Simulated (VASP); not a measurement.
# TiAu (Pm-3m) in VASP: single point with r2SCAN

Aim: the single point of TiAu with r2SCAN.

All numbers are computed with VASP 6.6.1; they aren't measurements. Logs are shortened: lines on timing, memory, paths and dates and some standing lists are left out, and cuts for length are marked.

**1. The cell of the first run**

Symmetry: Pm-3m, No. 221, cubic system. The conventional cell has a = 3.245 Å, b = 3.245 Å, c = 3.245 Å, α = 90.00°, β = 90.00°, γ = 90.00°. Au (site symmetry m-3m) has 8 Ti at 2.81 Å and 6 Au at 3.25 Å within 3.7 Å. Within 3.7 Å of Ti (site symmetry m-3m) lie 8 Au at 2.81 Å and 6 Ti at 3.25 Å.

**2. Single point, r2SCAN**

Input file POSCAR:

```
TiAu
1.0
    3.2452307900      0.0000000000      0.0000000000
    0.0000000000      3.2452307900      0.0000000000
    0.0000000000      0.0000000000      3.2452307900
Au Ti
1 1
Direct
    0.0000000000      0.0000000000      0.0000000000
    0.5000000000      0.5000000000      0.5000000000
```

Input file INCAR.step1:

```
  ALGO = Normal
  EDIFF = 1E-5
  ENCUT = 550
  GGA = PE
  GGA_COMPAT = False
  ISMEAR = -1
  LASPH = True
  LCHARG = False
  LREAL = False
  LWAVE = True
  NBANDS = 18
  NELM = 120
  PREC = Accurate
  SIGMA = 0.1
```

Input file INCAR.step2:

```
  ALGO = Normal
  EDIFF = 1E-6
  ENCUT = 550
  GGA_COMPAT = False
  ISIF = 2
  ISMEAR = -1
  ISTART = 1
  LASPH = True
  LCHARG = False
  LMIXTAU = True
  LREAL = False
  LWAVE = False
  METAGGA = R2SCAN
  NBANDS = 18
  NELM = 120
  PREC = Accurate
  SIGMA = 0.1
```

Input file KPOINTS:

```
k-points
0
Gamma
  10 10 10
```

Potentials or basis: VASP PAW PBE potentials, release 64 (Au, Ti_sv).

On the command line:

```bash
> cat potpaw_PBE.64/Au/POTCAR potpaw_PBE.64/Ti_sv/POTCAR > POTCAR
> cp INCAR.step1 INCAR
> mpirun -np 1 vasp_std > vasp.out
> cp INCAR.step2 INCAR
> mpirun -np 1 vasp_std > vasp.out
```

OUTCAR:

```text
EDIFF = 1E-6
   ENCUT = 550
   ISIF = 2
   ISMEAR = -1
   ISTART = 1
   LASPH = True
   LREAL = False
   METAGGA = R2SCAN
   NELM = 120
   PREC = Accurate

 ion  position               nearest neighbor table
   1  0.000  0.000  0.000-   2 2.81   2 2.81   2 2.81   2 2.81   2 2.81   2 2.81   2 2.81   2 2.81

   2  0.500  0.500  0.500-   1 2.81   1 2.81   1 2.81   1 2.81   1 2.81   1 2.81   1 2.81   1 2.81

  LATTYP: Found a simple cubic cell.
 ALAT       =     3.2452307900

  Lattice vectors:

 A1 = (   3.2452307900,   0.0000000000,   0.0000000000)
 A2 = (   0.0000000000,   3.2452307900,   0.0000000000)
 A3 = (   0.0000000000,   0.0000000000,   3.2452307900)

Analysis of symmetry for initial positions (statically):
=====================================================================
 Subroutine PRICEL returns:
 Original cell was already a primitive cell.

 Routine SETGRP: Setting up the symmetry group for a
 simple cubic supercell.

 Subroutine GETGRP returns: Found 48 space group operations
 (whereof 48 operations were pure point group operations)
 out of a pool of 48 trial point group operations.

The static configuration has the point symmetry O_h .

Analysis of symmetry for dynamics (positions and initial velocities):
=====================================================================
 Subroutine PRICEL returns:
 Original cell was already a primitive cell.

 Routine SETGRP: Setting up the symmetry group for a
 simple cubic supercell.

 Subroutine GETGRP returns: Found 48 space group operations
 (whereof 48 operations were pure point group operations)
 out of a pool of 48 trial point group operations.

The dynamic configuration has the point symmetry O_h .

 Subroutine INISYM returns: Found 48 space group operations
 (whereof 48 operations are pure point group operations),
 and found     1 'primitive' translations

----------------------------------------------------------------------------------------

                                     Primitive cell

  volume of cell :      34.1772

  direct lattice vectors                    reciprocal lattice vectors
     3.245230790  0.000000000  0.000000000     0.308144494  0.000000000  0.000000000
     0.000000000  3.245230790  0.000000000     0.000000000  0.308144494  0.000000000
     0.000000000  0.000000000  3.245230790     0.000000000  0.000000000  0.308144494

  length of vectors
     3.245230790  3.245230790  3.245230790     0.308144494  0.308144494  0.308144494

  position of ions in fractional coordinates (direct lattice)
     0.000000000  0.000000000  0.000000000
     0.500000000  0.500000000  0.500000000

  ion indices of the primitive-cell ions
   primitive index   ion index
                 1           1
                 2           2

----------------------------------------------------------------------------------------

 KPOINTS: k-points

Automatic generation of k-mesh.
 Grid dimensions read from file:
 generate k-points for:   10   10   10

 Generating k-lattice:

  Cartesian coordinates                     Fractional coordinates (reciprocal lattice)
     0.030814449  0.000000000  0.000000000     0.100000000  0.000000000  0.000000000
     0.000000000  0.030814449  0.000000000     0.000000000  0.100000000  0.000000000
     0.000000000  0.000000000  0.030814449     0.000000000  0.000000000  0.100000000

  Length of vectors
     0.030814449  0.030814449  0.030814449

  Shift w.r.t. Gamma in fractional coordinates (k-lattice)
     0.000000000  0.000000000  0.000000000

 Subroutine IBZKPT returns following result:
 ===========================================

 Found     56 irreducible k-points:

 Following reciprocal coordinates:
            Coordinates               Weight
  0.000000  0.000000  0.000000      1.000000
  0.100000  0.000000  0.000000      6.000000
  0.200000  0.000000  0.000000      6.000000
  0.300000  0.000000  0.000000      6.000000
  0.400000  0.000000  0.000000      6.000000
  0.500000  0.000000  0.000000      3.000000
[... 16 lines left out ...]
  0.200000  0.100000  0.100000     24.000000
  0.300000  0.100000  0.100000     24.000000
 [... further k-points ...]
   k-points           NKPTS =     56   k-points in BZ     NKDIM =     56   number of bands    NBANDS=     18
   number of dos      NEDOS =    301   number of ions     NIONS =      2
   total plane-waves  NPLWV =  21952
   dimension x,y,z NGX =    28 NGY =   28 NGZ =   28
   dimension x,y,z NGXF=    56 NGYF=   56 NGZF=   56
   ions per type =               1   1
   NGX,Y,Z   is equivalent  to a cutoff of  14.34, 14.34, 14.34 a.u.
   NGXF,Y,Z  is equivalent  to a cutoff of  28.69, 28.69, 28.69 a.u.
 SYSTEM =  unknown system
   PREC   = accura    normal or accurate (medium, high low for compatibility)
   ISTART =      1    job   : 0-new  1-cont  2-samecut
   ICHARG =      0    charge: 1-file 2-atom 10-const
   ISPIN  =      1    spin polarized calculation?
   LNONCOLLINEAR =      F non collinear calculations
   LSORBIT =      F    spin-orbit coupling
   LASPH  =      T    aspherical Exc in radial PAW
   ENCUT  =  550.0 eV  40.42 Ry    6.36 a.u.   6.21  6.21  6.21*2*pi/ulx,y,z
   NELM   =    120;   NELMIN=  2; NELMDL=  0     # of ELM steps
   EDIFF  = 0.1E-05   stopping-criterion for ELM
   LREAL  =      F    real-space projection
   EDIFFG = 0.1E-04   stopping-criterion for IOM
   NSW    =      0    number of steps for IOM
   IBRION =     -1    ionic relax: 0-MD 1-quasi-New 2-CG
   NFREE  =      0    steps in history (QN), initial steepest desc. (CG)
   ISIF   =      2    stress and relaxation
   ISYM   =      2    0-nonsym 1-usesym 2-fastsym
   POTIM  = 0.5000    time-step for ionic-motion
   TEBEG  =    0.0;   TEEND  =   0.0 temperature during run
   PSTRESS=    0.0 pullay stress
   NELECT =      23.0000    total number of electrons
   NUPDOWN=      -1.0000    fix difference up-down
   EMIN   =  10.00;   EMAX   =-10.00  energy-range for DOS
   EFERMI =   0.00;   METHOD = LEGACY
   ISMEAR =    -1;   SIGMA  =   0.10  broadening in eV -4-tet -1-fermi 0-gaus
   EFERMI_NEDOS =   21; number of points for ismear=-14 and -15
   IALGO  =     38    algorithm
   IMIX   =      4    mixing-type and parameters
     AMIX     =   0.40;   BMIX     =  1.00
     AMIX_MAG =   1.60;   BMIX_MAG =  1.00
  volume/ion in A,a.u.               =      17.09       115.32
  Fermi-wavevector in a.u.,A,eV,Ry     =   1.434625  2.711049 28.002832  2.058150
  Thomas-Fermi vector in A             =   2.554013
   LORBIT       =      0    0 simple, 1 ext, 2 COOP (PROOUT), +10 PAW based schemes
   METAGGA = R2SCAN    functional components
   LHFCALC =     F    Hartree Fock is set to
   AEXX    =    0.0000 exact exchange contribution
   IVDW    =     0    specifies the selected vdW correction
   LEPSILON=     F    determine dielectric tensor
   LRPA    =     F    only Hartree local field effects (RPA)
 non-spin polarized calculation
  energy-cutoff  :      550.00
  volume of cell :       34.18
 maximum number of plane-waves:      1024
 NGX is ok and might be reduce to    28
   NGX = 13   NGY = 13   NGZ = 13

 number of electron      22.9999998 magnetization

 Free energy of the ion-electron system (eV)
  ---------------------------------------------------
  ext. energy  EPLUGINS =         0.00000000
  ---------------------------------------------------
  free energy    TOTEN  =       -64.25300202 eV

  energy without entropy =      -64.14917565  energy(sigma->0) =      -64.20108884

 E-fermi :   9.4293     XC(G=0): -13.1600

 val. band max:        9.4167328178   @ k =   0.4000   0.2000   0.1000
 cond. band min:       9.4299725659   @ k =   0.3000   0.2000   0.0000
 fundamental gap:      0.0132397481
 Fermi energy:         9.4292833971

 k-point     1 :       0.0000    0.0000    0.0000
  band No.  band energies     occupation
      1     -50.5149      2.00000
      2     -25.6446      2.00000
      3     -25.6446      2.00000
      4     -25.6446      2.00000
      5       0.2259      2.00000
      6       2.7745      2.00000
[... 10 lines left out ...]
     17      16.4401      0.00000
     18      16.4401      0.00000

 k-point     2 :       0.1000    0.0000    0.0000
  band No.  band energies     occupation
      1     -50.5138      2.00000
      2     -25.6578      2.00000
      3     -25.6439      2.00000
      4     -25.6439      2.00000
      5       0.4083      2.00000
      6       2.8273      2.00000
[... 10 lines left out ...]
     17      16.9364      0.00000
     18      16.9364      0.00000

 k-point     3 :       0.2000    0.0000    0.0000
  band No.  band energies     occupation
      1     -50.5109      2.00000
      2     -25.6922      2.00000
      3     -25.6419      2.00000
      4     -25.6419      2.00000
      5       0.9219      2.00000
      6       2.9722      2.00000
[... 10 lines left out ...]
     17      18.1815      0.00000
     18      18.1815      0.00000

 k-point     4 :       0.3000    0.0000    0.0000
  band No.  band energies     occupation
      1     -50.5072      2.00000
      2     -25.7345      2.00000
      3     -25.6395      2.00000
      4     -25.6395      2.00000
      5       1.6356      2.00000
      6       3.1671      2.00000
[... 375 lines left out ...]
      4     -25.6548      2.00000
      5       0.7640      2.00000
      6       3.0077      2.00000
[... 10 lines left out ...]
     17      16.4006      0.00000
     18      16.4006      0.00000

 k-point    23 :       0.2000    0.1000    0.1000
  band No.  band energies     occupation
      1     -50.5087      2.00000
      2     -25.6899      2.00000
      3     -25.6541      2.00000
      4     -25.6528      2.00000
      5       1.2568      2.00000
      6       3.1354      2.00000
[... 10 lines left out ...]
     17      17.2296      0.00000
     18      17.5508      0.00000

 k-point    24 :       0.3000    0.1000    0.1000
  band No.  band energies     occupation
      1     -50.5052      2.00000
      2     -25.7312      2.00000
      3     -25.6506      2.00000
      4     -25.6504      2.00000
      5       1.9263      2.00000
      6       3.3074      2.00000
[... 10 lines left out ...]
     17      18.3602      0.00000
     18      19.0135      0.00000

 [... further k-points ...]

------------------------ aborting loop because EDIFF is reached ----------------------------------------

  FORCE on cell =-STRESS in cart. coord.  units (eV):
  Direction    XX          YY          ZZ          XY          YZ          ZX
  --------------------------------------------------------------------------------------
  -------------------------------------------------------------------------------------
  Total        0.0231122      0.0231122      0.0231122      0.0000000      0.0000000     -0.0000000
  in kB        1.0834642      1.0834642      1.0834642      0.0000000      0.0000000     -0.0000000
  external PRESSURE =       1.0834642 kB  Pullay stress =       0.0000000 kB

 VOLUME and BASIS-vectors are now :
 -----------------------------------------------------------------------------
  energy-cutoff  :      550.00
  volume of cell :       34.18
      direct lattice vectors                 reciprocal lattice vectors
     3.245230790  0.000000000  0.000000000     0.308144494  0.000000000  0.000000000
     0.000000000  3.245230790  0.000000000     0.000000000  0.308144494  0.000000000
     0.000000000  0.000000000  3.245230790     0.000000000  0.000000000  0.308144494

 POSITION                                       TOTAL-FORCE (eV/Angst)
 -----------------------------------------------------------------------------------
      0.00000      0.00000      0.00000         0.000000      0.000000      0.000000
      1.62262      1.62262      1.62262         0.000000      0.000000      0.000000
 -----------------------------------------------------------------------------------
    total drift:                                0.000000      0.000000      0.000000

  FREE ENERGIE OF THE ION-ELECTRON SYSTEM (eV)
  ---------------------------------------------------
  free  energy   TOTEN  =       -64.2530020240 eV

  energy  without entropy=      -64.1491756508  energy(sigma->0) =      -64.20108884
```

Run time: 3.5 min. Hardware: 1 thread of Intel Xeon 8259CL, shared host; peak memory 0.2 GiB.

What came out:

```yaml
Free_energy: -64.2530 eV
Pressure: 0.1 GPa
Band_gap_on_the_k_mesh: zero (an odd number of electrons rules out a gap without spin polarisation)
```

Levels at points of the mesh, in eV from the Fermi level:
```tsv
k point	band 8	band 9	band 10	band 11	band 12	band 13	band 14	band 15	band 16	band 17
(0.00, 0.00, 0.00)	-4.65	-4.65	-4.65	0.32	0.32	2.06	2.06	2.06	7.01	7.01
(0.50, 0.00, 0.00)	-5.08	-4.36	-4.09	-2.62	-0.78	0.30	0.30	1.54	2.74	13.37
(0.50, 0.50, 0.00)	-5.51	-3.60	-2.21	-0.47	-0.47	0.77	2.04	2.04	2.27	5.18
(0.50, 0.50, 0.50)	-3.55	-3.55	-2.01	-2.01	-2.01	2.33	2.33	2.45	7.75	7.75
```

Caveat: the PAW data sets were made with another functional, which shifts forces and pressure a little; spin-orbit coupling is left out, which moves the levels of the heavy elements.
